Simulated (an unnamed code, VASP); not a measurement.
## Al7Te10 (R32): VASP beside the unnamed code

Wanted: the spread between two codes on one cell, functional and k mesh. Of the first pair: The structure shown is the start of the unnamed-code relaxation below; VASP solves that cell, so the two are compared at the walk's first step.

Calculated with the unnamed code; plane waves, with VASP 6.6.1 beside it; r2SCAN.

### 1. The structure

Symmetry: R32, No. 155, trigonal system. The conventional cell has a = 14.693 Å, b = 14.693 Å, c = 18.144 Å, α = 90.00°, β = 90.00°, γ = 120.00°. Nearest to Al lie 4 Te at 2.58 to 2.69 Å. Al has 4 Te at 2.56 to 2.68 Å nearest. Nearest to Al lie 1 Al at 2.60 Å and 3 Te at 2.69 Å. Nearest to Te lie 3 Al at 2.66 to 2.68 Å. Te has 3 Al at 2.65 to 2.69 Å nearest. Nearest to Te lie 2 Al at 2.58 Å. Farther neighbours and most contacts between anions are not listed.

### 2. The unnamed code: relaxation, r2SCAN

The unnamed code runs on its PAW soft_1 files.

The two programs are compared at the cell with which this relaxation starts, whose forces are those of its first step.

The input, input.yaml:

```yaml
crystal:
  lattice:
    - [7.3463777, 4.2414332, 6.0479982]
    - [-7.3463777, 4.2414332, 6.0479982]
    - [0.0, -8.4828663, 6.0479982]
  atoms:
    - { symbol: Al, position: [0.8879396, 0.84707529, 0.57793984] }
    - { symbol: Al, position: [0.84707529, 0.57793984, 0.8879396] }
    - { symbol: Al, position: [0.57793984, 0.8879396, 0.84707529] }
    - { symbol: Al, position: [0.42206016, 0.15292471, 0.1120604] }
    - { symbol: Al, position: [0.15292471, 0.1120604, 0.42206016] }
    - { symbol: Al, position: [0.1120604, 0.42206016, 0.15292471] }
    - { symbol: Al, position: [0.16468737, 0.74375691, 0.34454514] }
    - { symbol: Al, position: [0.74375691, 0.34454514, 0.16468737] }
    - { symbol: Al, position: [0.34454514, 0.16468737, 0.74375691] }
    - { symbol: Al, position: [0.65545486, 0.25624309, 0.83531263] }
    - { symbol: Al, position: [0.25624309, 0.83531263, 0.65545486] }
    - { symbol: Al, position: [0.83531263, 0.65545486, 0.25624309] }
    - { symbol: Al, position: [0.57175321, 0.57175321, 0.57175321] }
    - { symbol: Al, position: [0.42824679, 0.42824679, 0.42824679] }
    - { symbol: Te, position: [0.92397872, 0.42476741, 0.32722215] }
    - { symbol: Te, position: [0.32722215, 0.92397872, 0.42476741] }
    - { symbol: Te, position: [0.42476741, 0.32722215, 0.92397872] }
    - { symbol: Te, position: [0.57523259, 0.07602128, 0.67277785] }
    - { symbol: Te, position: [0.67277785, 0.57523259, 0.07602128] }
    - { symbol: Te, position: [0.07602128, 0.67277785, 0.57523259] }
    - { symbol: Te, position: [0.6911717, 0.7588376, 0.43966508] }
    - { symbol: Te, position: [0.7588376, 0.43966508, 0.6911717] }
    - { symbol: Te, position: [0.43966508, 0.6911717, 0.7588376] }
    - { symbol: Te, position: [0.56033492, 0.2411624, 0.3088283] }
    - { symbol: Te, position: [0.2411624, 0.3088283, 0.56033492] }
    - { symbol: Te, position: [0.3088283, 0.56033492, 0.2411624] }
    - { symbol: Te, position: [0.08080598, 0.5, 0.91919402] }
    - { symbol: Te, position: [0.5, 0.91919402, 0.08080598] }
    - { symbol: Te, position: [0.91919402, 0.08080598, 0.5] }
    - { symbol: Te, position: [0.17939575, 1.0, 0.82060425] }
    - { symbol: Te, position: [1.0, 0.82060425, 0.17939575] }
    - { symbol: Te, position: [0.82060425, 0.17939575, 0.0] }
    - { symbol: Te, position: [0.82844792, 0.82844792, 0.82844792] }
    - { symbol: Te, position: [0.17155208, 0.17155208, 0.17155208] }
basis:
  ecutwfc: 500
  xc_grid: 2
hamiltonian:
  xc: r2scan
  pseudopotentials: { kind: paw, paw: { folder: soft_1 } }
kpoints:
  mp_grid: { grid: [3, 3, 3] }
scf:
  occupations: { method: fermi_dirac, width: 0.01 }
  max_iter: 150
output:
  forces: true
  stress: true
relax:
  f_tol: 0.01
  max_steps: 60
  cell: {}
checkpoint:
  write: "../r2scan.run"
  compress: false
  write_wavefunctions: false
  write_every: 100000
```

Started as:

```sh
> dft run input.yaml --threads 4 --pin off --max-ram 6594MiB --backend cpu --events-out ev --progress --plain --runs-dir out
```

Numbers of over 12 decimals in the logs are rounded to 6 here.

Output:

```text
Engine: dft, aarch64-unknown-linux-gnu
Pseudopotentials: kind: paw
Pseudopotential: Al, paw, valence charge 3, recommended cutoff 500 eV (meta_gga), soft_1/Al.paw
Pseudopotential: Te, paw, valence charge 16, recommended cutoff 500 eV (meta_gga), soft_1/Te.paw
Functional definition: r2SCAN
  parameter k0 = 0.174
  parameter k1 = 0.065
  parameter a1 = 4.9479
  exchange = r2scan_x(k0 = k0, k1 = k1, a1 = a1)
  correlation = r2scan_c
Crystal: 34 atoms, lattice volume = 1130.704 Å³
Basis set: ecut = 500 eV, 28595 PW (Γ), exchange–correlation on 160×160×160 points (8 copies of the dense FFT grid, shifted against one another)
Bands: 218, of which v1, the nominal top of the filled ones, is band 181 counted from 1 (180 counted from 0)
Symmetry: 6 space group operations
Space group: R32 (ITA 155), of the structure as read, at distance tolerance 1.0e-4 Å
k-points: 6 of 27 (time reversal used)
Non-local potential: Al, projectors of the file, l = 0: 2, l = 1: 2, l = 2: 1
Non-local potential: Te, projectors of the file, l = 0: 2, l = 1: 2, l = 2: 2, l = 3: 1
PAW form: soft (Blöchl's): semilocal exchange-correlation on the pseudo side does not see the compensation charge
PAW frozen core: Al, regenerated for the run's functional (the file was generated under x = pbe(κ = 0.804, μ = 0.219515), c = pbe(β = 0.066725))
PAW frozen core: Te, regenerated for the run's functional (the file was generated under x = pbe(κ = 0.804, μ = 0.219515), c = pbe(β = 0.066725))
PAW one-centre angular grid: Al, 302 points (default); XC on 160 Gauss nodes
PAW one-centre angular grid: Te, 590 points (default); XC on 160 Gauss nodes
Initial density: superposition of atomic densities (chi_scale 0.1, normalization cell, long waves kept (reshape's long-wave potential 0.07 eV rms))
Initial wavefunctions: pseudopotential atomic-orbital guess
Functional: x = r2scan, c = r2scan; τ floored in thin density (d = 2e-4 eV/Å³)
iter 1 solved again at ethr=2.19e-3 eV; its pass at ethr=3.10e-3 eV (dr2=7.94e0 eV) is discarded
SCF iter   1: F=—  HF=-147482.010520 eV  |F-HF|=—  |Δ(HF+E_count)|=         —  Δρ=2.43e-2  dr2=7.99e0  dr2_τ=1.45e-1  ethr=2.19e-3  ⟨swp⟩=4.7  Hψ=6918  notcnv=0
preconditioner: auto → Resta (q_TF=auto, 2.257 Å⁻¹)  ε∞=3.7  [insulator: Δε(μ)=2.055 eV  Ē_g=8.536 eV  σ=0.010 eV  W_gap=1.00  n_scr=226 (ndim 8)  ℏωp=14.1 eV  f_vac=0.040  D(μ)=0.00/eV (n_scr^D=0)  ε∞_Penn≈3.7]
SCF iter   2: F=—  HF=-147482.280751 eV  |F-HF|=—  |Δ(HF+E_count)|=   2.70e-1  Δρ=1.49e-2  dr2=2.78e0  dr2_τ=1.85e-2  ethr=2.19e-3  ⟨swp⟩=3.7  Hψ=1637  notcnv=0  defer=1
SCF iter   3: F=—  HF=-147482.477624 eV  |F-HF|=—  |Δ(HF+E_count)|=   1.97e-1  Δρ=1.96e-3  dr2=4.85e-2  dr2_τ=1.85e-3  ethr=7.69e-4  ⟨swp⟩=3.3  Hψ=2033  notcnv=0  defer=156
SCF iter   4: F=—  HF=-147482.512777 eV  |F-HF|=—  |Δ(HF+E_count)|=   3.52e-2  Δρ=6.10e-4  dr2=5.29e-3  dr2_τ=6.97e-5  ethr=1.34e-5  ⟨swp⟩=3.2  Hψ=1742  notcnv=0  defer=187
SCF iter   5: F=—  HF=-147482.516792 eV  |F-HF|=—  |Δ(HF+E_count)|=   4.01e-3  Δρ=1.45e-4  dr2=7.25e-4  dr2_τ=8.05e-6  ethr=1.46e-6  ⟨swp⟩=2.2  Hψ=1643  notcnv=0  defer=139
automatic band count: iteration 5 solves 210 bands in place of 218: the levels show a gap, and the empty bands left out lie too high to hold charge; the band table lists the bands solved (type scf.n_extra_bands for more)
SCF iter   6: F=—  HF=-147482.516893 eV  |F-HF|=—  |Δ(HF+E_count)|=   1.02e-4  Δρ=5.23e-5  dr2=4.99e-5  dr2_τ=6.76e-7  ethr=2.00e-7  ⟨swp⟩=2.0  Hψ=1523  notcnv=0  defer=139
SCF iter   7: F=—  HF=-147482.516922 eV  |F-HF|=—  |Δ(HF+E_count)|=   2.90e-5  Δρ=1.49e-5  dr2=3.86e-6  dr2_τ=7.63e-8  ethr=1.38e-8  ⟨swp⟩=2.0  Hψ=1722  notcnv=0  defer=139
SCF iter   8: F=—  HF=-147482.516924 eV  |F-HF|=—  |Δ(HF+E_count)|=   1.66e-6  Δρ=3.50e-6  dr2=2.19e-7  dr2_τ=3.06e-9  ethr=1.07e-9  ⟨swp⟩=2.0  Hψ=1955  notcnv=0  defer=139
SCF iter   9: F=-147482.516924 eV  HF=-147482.516924 eV  |F-HF|=2.68e-9  |Δ(HF+E_count)|=   1.46e-7  Δρ=1.13e-6  dr2=2.33e-8  dr2_τ=3.20e-10  ethr=2.76e-11  ⟨swp⟩=5.0  Hψ=3968  notcnv=0
SCF 1 converged in 9 iterations: F = -147482.516924 eV  dr2 = 2.33e-8
  greatest PAW one-centre occupation: 0.997 electrons in one spin orbital (limit 2), on the Te atom at site 16 (counted from 0), in its partial waves of l = 2
relax step   1: F+E_penalty+E_count = -147482.51692423 eV  Δ(F+E_penalty+E_count) = +0.000e0 eV  max|allowed force component| = 3.559e-2 eV/Å  Δτ_max = 0.0000 Å  P = -0.043 GPa  Ω = 1130.704 Å³  (9 SCF iters, dr2 threshold 1.00e-7 eV, accepted)
Crystal: 34 atoms, lattice volume = 1129.822 Å³
Initial density: handed on by an earlier stage of this run
Initial wavefunctions: those handed on with the density
iter 1 solved again at ethr=1.58e-6 eV; its pass at ethr=3.10e-3 eV (dr2=5.71e-3 eV) is discarded
[...]
Initial wavefunctions: pseudopotential atomic-orbital guess (no wavefunctions were taken with the density)
iter 1 solved again at ethr=8.60e-7 eV; its pass at ethr=3.10e-3 eV (dr2=3.11e-3 eV) is discarded
SCF iter   1: F=—  HF=-147482.519185 eV  |F-HF|=—  |Δ(HF+E_count)|=         —  Δρ=5.51e-6  dr2=1.20e-7  dr2_τ=8.27e-9  ethr=8.60e-7  ⟨swp⟩=8.5  Hψ=9190  notcnv=0
[...]
basis re-selected at this cell: Δ(F+E_penalty+E_count) = -7.086e-7 eV, ΔP = -0.000 GPa vs the last step (what re-selecting the basis moved, of the pressure what is left beyond the Pulay correction that the steps carried, after the strain that the cell walked since its last selection, with what the two solves' SCF thresholds leave and, on support functions, any second-order correction that the steps lacked; it is no m [...]
SCF converged after 6 iterations
Free energy (F): -147482.518448 eV
Harris-Foulkes:  -147482.518448 eV  (|F-HF|=5.82e-11)
Internal energy: -147482.518448 eV  (E = F + TS)
E sigma→0 (E₀):  -147482.518448 eV
Fermi energy:    6.322240 eV
--- Per-component energies (eV) ---
  E_band       = -6263.818951
  E_kinetic    = 3744.519840
  E_local      = -39273.007879  (includes V_loc(G=0)·N_el)
  E_nonlocal   = 1466.057237
  E_hartree    = 19258.635316
  E_xc         = -2736.982569
  E_vxc        = -2584.315412  (∫ρ·V_xc dr)
  E_paw        = -100597.767158  (= ΣΔE_a)
  E_vpaw       = -8280.714854  (= ΣTr[D̂ρ^β])
  E_aug_tail   = 0.000406  (compensation charges beyond the density's cutoff)
  E_vtau       = 146.370582  (kinetic-family band-sum trace: ∫τ·v_τ [+ j·A + Jᵃ·Aᵃ] dr)
  E_ewald      = -29348.829600
  E_core_change = 4.855958  (= ΣΔE_core)
  E_smearing   = -0.000000  (= −TS)
  E_closure    = 0.000000  (closes the sum)
  Σ components = -147482.518448   (vs F -147482.518448, Δ=0.00e0)
--- Forces (eV/Å), atoms counted from 1 ---
  atom   1  Al    -0.00013550    -0.00074409    -0.00144233
  atom   2  Al    -0.00057665     0.00048939    -0.00144233
  atom   3  Al     0.00071215     0.00025470    -0.00144233
  atom   4  Al    -0.00057665    -0.00048939     0.00144233
  atom   5  Al    -0.00013550     0.00074409     0.00144233
  atom   6  Al     0.00071215    -0.00025470     0.00144233
  atom   7  Al    -0.00173162    -0.00195541    -0.00044921
  atom   8  Al    -0.00082762     0.00247733    -0.00044921
  atom   9  Al     0.00255924    -0.00052192    -0.00044921
  atom  10  Al    -0.00082762    -0.00247733     0.00044921
  atom  11  Al    -0.00173162     0.00195541     0.00044921
  atom  12  Al     0.00255924     0.00052192     0.00044921
  atom  13  Al    -0.00000000     0.00000000     0.00025875
  atom  14  Al     0.00000000    -0.00000000    -0.00025875
  atom  15  Te    -0.00070312    -0.00205270     0.00037993
  atom  16  Te     0.00212925     0.00041743     0.00037993
  atom  17  Te    -0.00142613     0.00163527     0.00037993
  atom  18  Te    -0.00070312     0.00205270    -0.00037993
  atom  19  Te    -0.00142613    -0.00163527    -0.00037993
  atom  20  Te     0.00212925    -0.00041743    -0.00037993
  atom  21  Te     0.00006256     0.00049672     0.00154866
  atom  22  Te     0.00039889    -0.00030254     0.00154866
  atom  23  Te    -0.00046145    -0.00019418     0.00154866
  atom  24  Te     0.00039889     0.00030254    -0.00154866
  atom  25  Te     0.00006256    -0.00049672    -0.00154866
  atom  26  Te    -0.00046145     0.00019418    -0.00154866
  atom  27  Te     0.00087258     0.00151136    -0.00000000
  atom  28  Te     0.00087258    -0.00151136     0.00000000
  atom  29  Te    -0.00174516     0.00000000     0.00000000
  atom  30  Te    -0.00006888    -0.00011931     0.00000000
  atom  31  Te    -0.00006888     0.00011931    -0.00000000
  atom  32  Te     0.00013776     0.00000000    -0.00000000
  atom  33  Te    -0.00000000     0.00000000     0.00135882
  atom  34  Te     0.00000000    -0.00000000    -0.00135882
  max |Σ_I F_I| component: 1.27e-17 eV/Å
--- Stress (GPa, compression-positive) ---
        0.004249       0.000000       0.000000
        0.000000       0.004249      -0.000000
        0.000000      -0.000000       0.001735
  P = ⅓ Tr σ = 0.0034 GPa (0.034 kbar)
--- Relaxed structure (3 steps of the walk, 2 accepted, 1 SCFs on fresh bases) ---
  F+E_penalty+E_count = -147482.51844796 eV   max|allowed force component| = 2.559e-3 eV/Å   (the final SCF, on the basis selected at the relaxed cell)
  cell:  # Å, volume = 1130.5669 Å³
    - [7.345412, 4.240875, 6.048858]
    - [-7.345412, 4.240875, 6.048858]
    - [0, -8.481751, 6.048858]
  atoms:
    - { symbol: Al, position: [0.887856, 0.846398, 0.577975] }
    - { symbol: Al, position: [0.846398, 0.577975, 0.887856] }
    - { symbol: Al, position: [0.577975, 0.887856, 0.846398] }
    - { symbol: Al, position: [0.422025, 0.153602, 0.112144] }
    - { symbol: Al, position: [0.153602, 0.112144, 0.422025] }
    - { symbol: Al, position: [0.112144, 0.422025, 0.153602] }
    - { symbol: Al, position: [0.164381, 0.743690, 0.345041] }
    - { symbol: Al, position: [0.743690, 0.345041, 0.164381] }
    - { symbol: Al, position: [0.345041, 0.164381, 0.743690] }
    - { symbol: Al, position: [0.654959, 0.256310, 0.835619] }
    - { symbol: Al, position: [0.256310, 0.835619, 0.654959] }
    - { symbol: Al, position: [0.835619, 0.654959, 0.256310] }
    - { symbol: Al, position: [0.571790, 0.571790, 0.571790] }
    - { symbol: Al, position: [0.428210, 0.428210, 0.428210] }
    - { symbol: Te, position: [0.923712, 0.424168, 0.327449] }
    - { symbol: Te, position: [0.327449, 0.923712, 0.424168] }
    - { symbol: Te, position: [0.424168, 0.327449, 0.923712] }
    - { symbol: Te, position: [0.575832, 0.076288, 0.672551] }
    - { symbol: Te, position: [0.672551, 0.575832, 0.076288] }
    - { symbol: Te, position: [0.076288, 0.672551, 0.575832] }
    - { symbol: Te, position: [0.691202, 0.758613, 0.439481] }
    - { symbol: Te, position: [0.758613, 0.439481, 0.691202] }
    - { symbol: Te, position: [0.439481, 0.691202, 0.758613] }
    - { symbol: Te, position: [0.560519, 0.241387, 0.308798] }
    - { symbol: Te, position: [0.241387, 0.308798, 0.560519] }
    - { symbol: Te, position: [0.308798, 0.560519, 0.241387] }
    - { symbol: Te, position: [0.079794, 0.500000, 0.920206] }
    - { symbol: Te, position: [0.500000, 0.920206, 0.079794] }
    - { symbol: Te, position: [0.920206, 0.079794, 0.5] }
    - { symbol: Te, position: [0.179771, 1.000000, 0.820229] }
    - { symbol: Te, position: [1.0, 0.820229, 0.179771] }
    - { symbol: Te, position: [0.820229, 0.179771, -5.551115123125783e-17] }
    - { symbol: Te, position: [0.828628, 0.828628, 0.828628] }
    - { symbol: Te, position: [0.171372, 0.171372, 0.171372] }
```

It took 6.6 min on 4 threads of Arm Neoverse V1, shared host; peak memory 4.8 GiB.

In the SCF lines HF is the Harris–Foulkes energy and dr2 the Hartree energy of the density residual, in eV; the loop may stop once dr2 is under the threshold and the program's other checks hold. Hψ counts applications of the Hamiltonian.

### 3. VASP: single point, r2SCAN, start cell, pair 1

The same cell, functional, mesh and smearing now go to VASP, with its own data sets.

Lines of VASP's logs that name or quote its potential files are left out.

The input, INCAR:

```
SYSTEM = Al7Te10
PREC = Accurate
ENCUT = 440
EDIFF = 1E-06
NELM = 120
ISMEAR = -1
SIGMA = 0.01
LREAL = Auto
ALGO = Normal
METAGGA = R2SCAN
LASPH = .TRUE.
NBANDS = 104
LORBIT = 11
LWAVE = .FALSE.
LCHARG = .FALSE.
ISIF = 2
GGA_COMPAT = .FALSE.
EFERMI = MIDGAP
LMIXTAU = .TRUE.
KPAR = 4
```

The input, POSCAR:

```
Al7Te10
1.0
    7.3463780000      4.2414330000      6.0479980000
   -7.3463780000      4.2414330000      6.0479980000
    0.0000000000     -8.4828660000      6.0479980000
Al Te
14 20
Direct
    0.8879395926      0.8470752371      0.5779398403
    0.8470752905      0.5779397903      0.8879395892
    0.5779398437      0.8879395392      0.8470752871
    0.4220601631      0.1529246629      0.1120604108
    0.1529247163      0.1120603608      0.4220601597
    0.1120604142      0.4220601097      0.1529247129
    0.1646873708      0.7437568544      0.3445451472
    0.7437569078      0.3445450972      0.1646873674
    0.3445451506      0.1646873174      0.7437569044
    0.6554548562      0.2562430456      0.8353126326
    0.2562430990      0.8353125826      0.6554548528
    0.8353126360      0.6554548028      0.2562430956
    0.5717532238      0.5717531704      0.5717532204
    0.4282467830      0.4282467296      0.4282467796
    0.9239787399      0.4247673548      0.3272221708
    0.3272221742      0.9239786865      0.4247674048
    0.4247674082      0.3272221208      0.9239787365
    0.5752325986      0.0760212135      0.6727778291
    0.6727778325      0.5752325452      0.0760212635
    0.0760212669      0.6727777791      0.5752325952
    0.6911717199      0.7588375418      0.4396650931
    0.7588375952      0.4396650431      0.6911717165
    0.4396650965      0.6911716665      0.7588375918
    0.5603349103      0.2411623582      0.3088282835
    0.2411624116      0.3088282335      0.5603349069
    0.3088282869      0.5603348569      0.2411624082
    0.0808059894      0.4999999500      0.9191940140
    0.5000000034      0.9191939640      0.0808059860
    0.9191940174      0.0808059360      0.5000000000
    0.1793957476      0.9999999500      0.8206042558
    0.0000000034      0.8206042058      0.1793957442
    0.8206042592      0.1793956942      1.0000000000
    0.8284479460      0.8284478926      0.8284479426
    0.1715520607      0.1715520073      0.1715520573
```

The input, KPOINTS:

```
Automatic mesh
0
Gamma
3 3 3
0 0 0
```

The projector-augmented-wave data sets are Al and Te (PBE family, release 64).

Started as:

```sh
> mpirun -np 4 vasp_std
```

Output:

```text
[banner, memory and clock lines left out]
running    4 mpi-ranks, on    1 nodes
[...]
|                                                                             |
|               ----> ADVICE to this user running VASP <----                  |
|                                                                             |
|     You enforced a specific xc type in the INCAR file but a different       |
|     [... a line on the potential file left out ...]
|     I HOPE YOU KNOW WHAT YOU ARE DOING!                                     |
|                                                                             |

 LDA part: xc-table for (None), standard interpolation
 POSCAR, INCAR and KPOINTS ok, starting setup
[...]
entering main loop
       N       E                     dE             d eps       ncg     rms          rms(c)
DAV:   1     0.155441452709E+03    0.15544E+03   -0.52792E+04  1248   0.111E+03
DAV:   2    -0.572630516418E+03   -0.72807E+03   -0.69559E+03  1520   0.173E+02
DAV:   3    -0.641898996157E+03   -0.69268E+02   -0.68635E+02  1472   0.552E+01
DAV:   4    -0.644037892519E+03   -0.21389E+01   -0.21299E+01  1576   0.110E+01
[...]
DAV:  31    -0.621152963663E+03    0.26208E-05   -0.43905E-07   768   0.216E-03    0.504E-02
DAV:  32    -0.621152962050E+03    0.16139E-05   -0.60273E-07   768   0.283E-03    0.440E-02
DAV:  33    -0.621152962534E+03   -0.48431E-06   -0.57444E-07   768   0.231E-03
   1 F= -.62115296E+03 E0= -.62115296E+03  d E =0.000000E+00
```

From OUTCAR (step 3):

```text
  Total       -0.3117171     -0.3117171     -0.2327070      0.0000000      0.0000000     -0.0000000
  in kB       -0.4416950     -0.4416949     -0.3297397      0.0000000      0.0000000     -0.0000000
  external PRESSURE =      -0.4043765 kB  Pullay stress =       0.0000000 kB

 POSITION                                       TOTAL-FORCE (eV/Angst)
 -----------------------------------------------------------------------------------
      0.30021      2.45636     13.98875        -0.002786     -0.002146     -0.012069
      1.97717     -1.48817     13.98875        -0.000465      0.003486     -0.012069
     -2.27737     -0.96820     13.98875         0.003251     -0.001340     -0.012069
      1.97717      1.48817      4.15525        -0.000465     -0.003486      0.012069
      0.30021     -2.45636      4.15525        -0.002786      0.002146      0.012069
     -2.27737      0.96820      4.15525         0.003251      0.001340      0.012069
     -4.25406      0.93038      7.57808        -0.013242     -0.002681     -0.000781
      2.93276      3.21894      7.57808         0.004299      0.012809     -0.000781
      1.32130     -4.14931      7.57808         0.008943     -0.010128     -0.000781
      2.93276     -3.21894     10.56592         0.004299     -0.012809      0.000781
     -4.25406     -0.93038     10.56592        -0.013242      0.002681      0.000781
      1.32130      4.14931     10.56592         0.008943      0.010128      0.000781
      0.00000     -0.00000     10.37389         0.000000      0.000000      0.019738
      0.00000     -0.00000      7.77011         0.000000      0.000000     -0.019738
[...]
-----------------------------------------------------------------------------------
    total drift:                               -0.002362      0.001190      0.001701

  FREE ENERGIE OF THE ION-ELECTRON SYSTEM (eV)
  ---------------------------------------------------
  free  energy   TOTEN  =      -621.1529625339 eV

  energy  without entropy=     -621.1529625339  energy(sigma->0) =     -621.15296253

[... 3 further parts left out ...]
[key lines of the parts left out:]
E-fermi :   4.6551
```

The run ends at a pressure of -0.04 GPa, with forces up to 0.028 eV/Å.

(Part 1 of 2 ends here.)

[Lines on the potential files, build, host, timing and source positions are cut from VASP's logs without a mark.]

[Logs are printed without paths, hosts, clocks, repeated set-up lines and the standing remarks that a program may print on its own settings, such as how far it seeks lower states.]

[Hosts, paths, dates, database ids (printed as entryN), source tags and the programs' standing remarks are cut or masked in the printed files.]

[VASP runs that did not converge can be left out without a line of their own.]
